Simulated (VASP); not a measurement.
# ZrSeS in VASP: a series of runs

ZrSeS is run at these levels: PBE+D3(BJ); tasks: single point.

Everything below comes from runs of VASP 6.6.1. Logs are shortened: lines on timing, memory, paths and dates and some standing lists are left out, and cuts for length are marked.

### Step 1. The cell of the first run

The cell holds a slab with vacuum, 3 atoms: a = 3.405 Å, b = 3.405 Å, c = 32.106 Å, α = 90.00°, β = 90.00°, γ = 120.00°.

### Step 2. Single point, PBE+D3(BJ)

The input, INCAR:

```
SYSTEM = ZrSeS
ALGO = Normal
DIPOL = 0.5 0.5 0.501
EDIFF = 1E-6
ENCUT = 400
GGA = PE
GGA_COMPAT = .False.
IDIPOL = 3
ISIF = 2
ISMEAR = 0
IVDW = 12
LASPH = .True.
LCHARG = .True.
LDIPOL = .True.
LELF = .True.
LREAL = .False.
LVACPOTAV = .True.
LVHAR = .True.
LWAVE = .False.
NBANDS = 19
NELM = 120
NELMDL = -8
PREC = Accurate
SIGMA = 0.02
```

The input, KPOINTS:

```
k-points
0
Gamma
  12 12 1
  0 0 0
```

The input, POSCAR:

```
ZrSeS
1.0
    3.4050000000      0.0000000000      0.0000000000
   -1.7025000000      2.9488164999      0.0000000000
    0.0000000000      0.0000000000     32.1059203478
Se Zr S
1 1 1
Direct
    0.3333333333      0.6666666667      0.4524754490
    0.6666666667      0.3333333333      0.5038167049
    0.0000000000      0.0000000000      0.5474423575
```

Potentials or basis: VASP PAW PBE potentials, release 64 (Se, Zr_sv, S).

Started as:

```
> cat potpaw_PBE.64/Se/POTCAR potpaw_PBE.64/Zr_sv/POTCAR potpaw_PBE.64/S/POTCAR > POTCAR
> mpirun -np 1 vasp_std > vasp.out
```

OUTCAR:

```text
SYSTEM = ZrSeS
   EDIFF = 1E-6
   ENCUT = 400
   GGA = PE
   ISIF = 2
   ISMEAR = 0
   IVDW = 12
   LASPH = .True.
   LREAL = .False.
   NELM = 120
   NELMDL = -8
   PREC = Accurate
 IVDW          = 12

 ion  position               nearest neighbor table
   1  0.333  0.667  0.452-   2 2.57   2 2.57   2 2.57
   2  0.667  0.333  0.504-   3 2.41   3 2.41   3 2.41   1 2.57   1 2.57   1 2.57
   3  0.000  0.000  0.547-   2 2.41   2 2.41   2 2.41

  LATTYP: Found a hexagonal cell.
 ALAT       =     3.4050000000
 C/A-ratio  =     9.4290514972

  Lattice vectors:

 A1 = (   3.4050000000,   0.0000000000,   0.0000000000)
 A2 = (  -1.7025000000,   2.9488164999,   0.0000000000)
 A3 = (   0.0000000000,   0.0000000000,  32.1059203478)

Analysis of symmetry for initial positions (statically):
=====================================================================
 Subroutine PRICEL returns:
 Original cell was already a primitive cell.

 Routine SETGRP: Setting up the symmetry group for a
 hexagonal supercell.

 Subroutine GETGRP returns: Found  6 space group operations
 (whereof  6 operations were pure point group operations)
 out of a pool of 24 trial point group operations.

The static configuration has the point symmetry C_3v.

Analysis of symmetry for dynamics (positions and initial velocities):
=====================================================================
 Subroutine PRICEL returns:
 Original cell was already a primitive cell.

 Routine SETGRP: Setting up the symmetry group for a
 hexagonal supercell.

 Subroutine GETGRP returns: Found  6 space group operations
 (whereof  6 operations were pure point group operations)
 out of a pool of 24 trial point group operations.

The dynamic configuration has the point symmetry C_3v.

 Subroutine INISYM returns: Found  6 space group operations
 (whereof  6 operations are pure point group operations),
 and found     1 'primitive' translations

----------------------------------------------------------------------------------------

                                     Primitive cell

  volume of cell :     322.3666

  direct lattice vectors                    reciprocal lattice vectors
     3.405000000  0.000000000  0.000000000     0.293685756  0.169559550  0.000000000
    -1.702500000  2.948816500  0.000000000     0.000000000  0.339119101  0.000000000
     0.000000000  0.000000000 32.105920348     0.000000000  0.000000000  0.031146903
[... 83 lines left out ...]
   NSW    =      0    number of steps for IOM
   IBRION =     -1    ionic relax: 0-MD 1-quasi-New 2-CG
   NFREE  =      0    steps in history (QN), initial steepest desc. (CG)
   ISIF   =      2    stress and relaxation
   ISYM   =      2    0-nonsym 1-usesym 2-fastsym
   POTIM  = 0.5000    time-step for ionic-motion
   TEBEG  =    0.0;   TEEND  =   0.0 temperature during run
   PSTRESS=    0.0 pullay stress
   NELECT =      24.0000    total number of electrons
   NUPDOWN=      -1.0000    fix difference up-down
   EMIN   =  10.00;   EMAX   =-10.00  energy-range for DOS
   EFERMI =   0.00;   METHOD = LEGACY
   ISMEAR =     0;   SIGMA  =   0.02  broadening in eV -4-tet -1-fermi 0-gaus
   EFERMI_NEDOS =   21; number of points for ismear=-14 and -15
   IALGO  =     38    algorithm
   IMIX   =      4    mixing-type and parameters
     AMIX     =   0.40;   BMIX     =  1.00
     AMIX_MAG =   1.60;   BMIX_MAG =  1.00
  volume/ion in A,a.u.               =     107.46       725.15
  Fermi-wavevector in a.u.,A,eV,Ry     =   0.688698  1.301450  6.453303  0.474304
  Thomas-Fermi vector in A             =   1.769572
   LORBIT       =      0    0 simple, 1 ext, 2 COOP (PROOUT), +10 PAW based schemes
   GGA     = PE    functional components
   LHFCALC =     F    Hartree Fock is set to
   AEXX    =    0.0000 exact exchange contribution
   IVDW    =    12    specifies the selected vdW correction
   LEPSILON=     F    determine dielectric tensor
   LRPA    =     F    only Hartree local field effects (RPA)
 non-spin polarized calculation
 Gauss-broadening in eV      SIGMA  =   0.02
  energy-cutoff  :      400.00
  volume of cell :      322.37
 maximum number of plane-waves:      5939
 NGX is ok and might be reduce to    24
   NGX = 11   NGY = 11   NGZ =105

 dipolmoment           0.000000      0.000000      0.007157 electrons x Angstroem

 number of electron      24.0000002 magnetization

 dipolmoment           0.000000      0.000000     -0.004434 electrons x Angstroem

 Free energy of the ion-electron system (eV)
  ---------------------------------------------------
  ext. energy  EPLUGINS =         0.00000000
  ---------------------------------------------------
  free energy    TOTEN  =       -19.63001016 eV

  energy without entropy =      -19.62979591  energy(sigma->0) =      -19.62990304

 E-fermi :  -3.0117     XC(G=0):  -2.2925

 val. band max:       -3.0178124856   @ k =   0.5000  -0.0000   0.0000
 cond. band min:      -2.9425507276   @ k =   0.4167  -0.0000   0.0000
 fundamental gap:      0.0752617579
 Fermi energy:        -3.0117211207

 k-point     1 :       0.0000    0.0000    0.0000
  band No.  band energies     occupation
      1     -51.8163      2.00000
      2     -30.0988      2.00000
      3     -29.7524      2.00000
      4     -29.7524      2.00000
      5     -16.9296      2.00000
      6     -15.6198      2.00000
[... 395 lines left out ...]
      6     -15.1338      2.00000
[... 11 lines left out ...]
     18       4.7425      0.00000
     19       5.7332      0.00000

------------------------ aborting loop because EDIFF is reached ----------------------------------------

 Edisp (eV)   -0.92798

 E8    (eV) :    -0.4335

  FORCE on cell =-STRESS in cart. coord.  units (eV):
  Direction    XX          YY          ZZ          XY          YZ          ZX
  --------------------------------------------------------------------------------------
  -------------------------------------------------------------------------------------
  Total       9.01629     9.01629     5.97205     0.00000     0.00000     0.00000
  in kB      44.81141    44.81141    29.68139     0.00000     0.00000     0.00000
  external pressure =       39.77 kB  Pullay stress =        0.00 kB

 VOLUME and BASIS-vectors are now :
 -----------------------------------------------------------------------------
  energy-cutoff  :      400.00
  volume of cell :      322.37
      direct lattice vectors                 reciprocal lattice vectors
     3.405000000  0.000000000  0.000000000     0.293685756  0.169559550  0.000000000
    -1.702500000  2.948816500  0.000000000     0.000000000  0.339119101  0.000000000
     0.000000000  0.000000000 32.105920348     0.000000000  0.000000000  0.031146903

 POSITION                                       TOTAL-FORCE (eV/Angst)
 -----------------------------------------------------------------------------------
     -0.00000      1.96588     14.52714         0.000000      0.000000     -1.906410
      1.70250      0.98294     16.17550        -0.000000      0.000000     -0.153473
      0.00000      0.00000     17.57614         0.000000     -0.000000      2.059883
 -----------------------------------------------------------------------------------
    total drift:                               -0.000000      0.000000      0.000188

  FREE ENERGIE OF THE ION-ELECTRON SYSTEM (eV)
  ---------------------------------------------------
  free  energy   TOTEN  =       -20.5579894762 eV

  energy  without entropy=      -20.5577752197  energy(sigma->0) =      -20.55788235

 vacuum level on the upper side and lower side of the slab         2.185         2.265
```

stdout:

```text
POSCAR found type information on POSCAR SeZrS
 POSCAR found :  3 types and       3 ions
 scaLAPACK will be used
 LDA part: xc-table for (Slater+PW92), standard interpolation
 POSCAR, INCAR and KPOINTS ok, starting setup
 FFT: planning ... GRIDC
 FFT: planning ... GRID_SOFT
 FFT: planning ... GRID
 WAVECAR not read
 entering main loop
 -----------------------------------------------------------------------------
|                                                                             |
|           W    W    AA    RRRRR   N    N  II  N    N   GGGG   !!!           |
|           W    W   A  A   R    R  NN   N  II  NN   N  G    G  !!!           |
|           W    W  A    A  R    R  N N  N  II  N N  N  G       !!!           |
|           W WW W  AAAAAA  RRRRR   N  N N  II  N  N N  G  GGG   !            |
|           WW  WW  A    A  R   R   N   NN  II  N   NN  G    G                |
|           W    W  A    A  R    R  N    N  II  N    N   GGGG   !!!           |
|                                                                             |
|     Did not find any points to average over, which means that no vacuum     |
|     field-free region was found. Please increase the size of  your cell     |
|     in the dimension of the dipole correction to obtain accurate            |
|     workfunction values.                                                    |
|                                                                             |
 -----------------------------------------------------------------------------
```

Wall time 2.3 min (1 thread of Intel Xeon (Emerald Rapids), shared host); peak memory 0.39 GiB.

What came out:

```
Free energy                : -20.5580 eV
Largest force              : 2.060 eV/Å
Band gap on the k mesh     : zero (bands 12 and 13 overlap by 0.24 eV)
Dispersion energy per atom : -0.309 eV
```

Forces in eV/Å, atoms in the order of the input:
```
Se   0.000  0.000 -1.906
Zr   0.000  0.000 -0.153
S    0.000  0.000  2.060
```

Levels at points of the mesh, in eV from the Fermi level:
```
           k point  band 10  band 11  band 12  band 13  band 14  band 15
(0.00, 0.00, 0.00)    -1.99     0.23     0.23     1.24     1.24     1.57
(0.50, 0.00, 0.00)    -3.21    -1.94    -0.97    -0.01     3.73     4.25
```

(Continued in part 2 of 2.)

The gap in the log of VASP goes by the Fermi energy; the results here count the filled bands.